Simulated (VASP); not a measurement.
# K2LiScF6 (Fm-3m) in VASP: further runs, part 2 of 2

VASP 6.6.1.

### 3 Relaxation of cell and atoms, PBEsol

This run uses another cell than the first one, of 14.24 Å³/atom.

Input file INCAR:

```
ALGO = Normal
EDIFF = 1E-6
EDIFFG = -0.005
ENCUT = 600
GGA = PS
IBRION = 2
ISIF = 3
ISMEAR = 0
LASPH = True
LCHARG = False
LREAL = False
LWAVE = False
NELM = 100
NSW = 80
PREC = Accurate
SIGMA = 0.01
```

Input file KPOINTS:

```
k-points
0
Gamma
  6 6 6
```

Input file POSCAR:

```
K2LiScF6
1.0
    0.0000000000      4.1448040000      4.1448040000
    4.1448040000      0.0000000000      4.1448040000
    4.1448040000      4.1448040000      0.0000000000
K Li Sc F
2 1 1 6
Direct
    0.2500000000      0.2500000000      0.2500000000
    0.7500000000      0.7500000000      0.7500000000
    0.5000000000      0.5000000000      0.5000000000
    0.0000000000      0.0000000000      0.0000000000
    0.2455870000      0.2455870000      0.7544130000
    0.2455870000      0.7544130000      0.7544130000
    0.7544130000      0.7544130000      0.2455870000
    0.2455870000      0.7544130000      0.2455870000
    0.7544130000      0.2455870000      0.7544130000
    0.7544130000      0.2455870000      0.2455870000
```

Potentials or basis: VASP PAW PBE potentials, release 64 (K_sv, Li_sv, Sc_sv, F).

The run is started by

```sh
> cat potpaw_PBE.64/K_sv/POTCAR potpaw_PBE.64/Li_sv/POTCAR potpaw_PBE.64/Sc_sv/POTCAR potpaw_PBE.64/F/POTCAR > POTCAR
> mpirun -np 1 vasp_std > vasp.out
```

OUTCAR:

```text
EDIFF = 1E-6
   EDIFFG = -0.005
   ENCUT = 600
   GGA = PS
   IBRION = 2
   ISIF = 3
   ISMEAR = 0
   LASPH = True
   LREAL = False
   NELM = 100
   NSW = 80
   PREC = Accurate

 ion  position               nearest neighbor table
   1  0.250  0.250  0.250-   4 3.59   4 3.59   4 3.59   4 3.59
   2  0.750  0.750  0.750-   4 3.59   4 3.59   4 3.59   4 3.59
   3  0.500  0.500  0.500-   5 2.11   6 2.11   7 2.11   8 2.11   9 2.11  10 2.11
   4  0.000  0.000  0.000-   5 2.04   6 2.04   7 2.04   8 2.04   9 2.04  10 2.04   2 3.59   2 3.59
                             2 3.59   1 3.59   1 3.59   1 3.59   2 3.59   1 3.59
   5  0.246  0.246  0.754-   4 2.04   3 2.11
   6  0.246  0.754  0.754-   4 2.04   3 2.11
   7  0.754  0.754  0.246-   4 2.04   3 2.11
   8  0.246  0.754  0.246-   4 2.04   3 2.11
   9  0.754  0.246  0.754-   4 2.04   3 2.11
  10  0.754  0.246  0.246-   4 2.04   3 2.11

[... 198 lines left out ...]
  -------------------------------------------------------------------------------------
  Total       -2.8323983     -2.8323983     -2.8323983     -0.0000000      0.0000000      0.0000000
  in kB      -31.8656600    -31.8656600    -31.8656600     -0.0000000      0.0000000      0.0000000
  external PRESSURE =     -31.8656600 kB  Pullay stress =       0.0000000 kB
[... 295 lines left out ...]
--------------------------------------- Ionic step        8  -------------------------------------------

 number of electron      73.9999989 magnetization

 Free energy of the ion-electron system (eV)
  ---------------------------------------------------
  ext. energy  EPLUGINS =         0.00000000
  ---------------------------------------------------
  free energy    TOTEN  =       -56.10183073 eV

  energy without entropy =      -56.10183073  energy(sigma->0) =      -56.10183073

 E-fermi :  -1.9789     XC(G=0):  -9.7243

 val. band max:       -2.0856333335   @ k =   0.0000   0.0000   0.0000
 cond. band min:       4.8661331198   @ k =   0.0000   0.0000   0.0000
 fundamental gap:      6.9517664533
 Fermi energy:        -1.9788784801

 k-point     1 :       0.0000    0.0000    0.0000
  band No.  band energies     occupation
      1     -47.6081      2.00000
      2     -42.1622      2.00000
      3     -27.6288      2.00000
      4     -27.5812      2.00000
      5     -26.6725      2.00000
      6     -26.6725      2.00000
[... 778 lines left out ...]
  FREE ENERGIE OF THE ION-ELECTRON SYSTEM (eV)
  ---------------------------------------------------
  free  energy   TOTEN  =       -56.1018307278 eV

  energy  without entropy=      -56.1018307278  energy(sigma->0) =      -56.10183073

 reached required accuracy - stopping structural energy minimisation
```

OSZICAR:

```text
N       E                     dE             d eps       ncg     rms          rms(c)
DAV:   1     0.110868260627E+04    0.11087E+04   -0.39294E+04  1408   0.191E+03
DAV:   2     0.629460981180E+02   -0.10457E+04   -0.10271E+04  1760   0.568E+02
DAV:   3    -0.529256516445E+02   -0.11587E+03   -0.11452E+03  1704   0.197E+02
DAV:   4    -0.621172457904E+02   -0.91916E+01   -0.91675E+01  2432   0.519E+01
[... 74 lines left out ...]
DAV:   2    -0.561018514604E+02    0.20901E-03   -0.89954E-04  1652   0.178E-01    0.366E-02
DAV:   3    -0.561018310443E+02    0.20416E-04   -0.54109E-05  2056   0.676E-02    0.168E-02
DAV:   4    -0.561018290028E+02    0.20416E-05   -0.13097E-05  1912   0.204E-02    0.106E-02
DAV:   5    -0.561018301011E+02   -0.10984E-05   -0.63915E-07   904   0.658E-03    0.377E-03
DAV:   6    -0.561018307278E+02   -0.62665E-06   -0.61012E-07   844   0.642E-03
   8 F= -.56101831E+02 E0= -.56101831E+02  d E =-.316794E-04
```

Run time: 6.2 min. Hardware: 1 thread of AMD EPYC 9R45 (Zen 5), shared host; peak memory 0.39 GiB.

What came out:

```yaml
Free_energy: -56.1018 eV
Relaxed_volume: 13.35 Å³/atom
Relaxed_cell: a = 5.737 Å, b = 5.737 Å, c = 5.737 Å, α = 60.00°, β = 60.00°, γ = 60.00°
Space_group_after_relaxing_to_0.1_Å: Fm-3m (No. 225)
Energy_gained_by_relaxing: 8.5 meV/atom
Ionic_steps: 8
Pressure_after_relaxing: 0.0 GPa
Band_gap_on_the_k_mesh: 6.95 eV
```

The path:
| step | energy change (eV) | largest force (eV/Å) | pressure (GPa) | volume (Å³) |
| --- | --- | --- | --- | --- |
| 1 | 0.0000 | 0.1860 | -3.19 | 142.41 |
| 2 | -0.0589 | 0.3098 | -0.09 | 136.65 |
| 3 | -0.0595 | 0.2631 | -0.39 | 137.15 |
| 4 | -0.0764 | 0.1573 | -0.22 | 135.53 |
| 5 | -0.0847 | 0.0006 | 0.09 | 133.23 |
| 6 | -0.0848 | 0.0111 | 0.07 | 133.40 |
| 7 | -0.0848 | 0.0074 | -0.05 | 133.59 |
| 8 | -0.0848 | 0.0002 | 0.00 | 133.51 |

Final structure:
```
K Li Sc F
1.0
     0.00000    4.05658    4.05658
     4.05658    0.00000    4.05658
     4.05658    4.05658    0.00000
K Li Sc F
2 1 1 6
Cartesian
  2.0283 2.0283 2.0283
  6.0849 6.0849 6.0849
  4.0566 4.0566 4.0566
  0.0000 0.0000 0.0000
  4.0566 4.0566 2.0100
  6.1031 4.0566 4.0566
  4.0566 4.0566 6.1031
  4.0566 2.0100 4.0566
  4.0566 6.1031 4.0566
  2.0100 4.0566 4.0566
```

Caveat: the cutoff is under 1.25 times the usual one of these potentials, so pressure, stress and relaxed cells hold a basis-set (Pulay) error; the PAW data sets were made with another functional, which shifts forces and pressure a little.
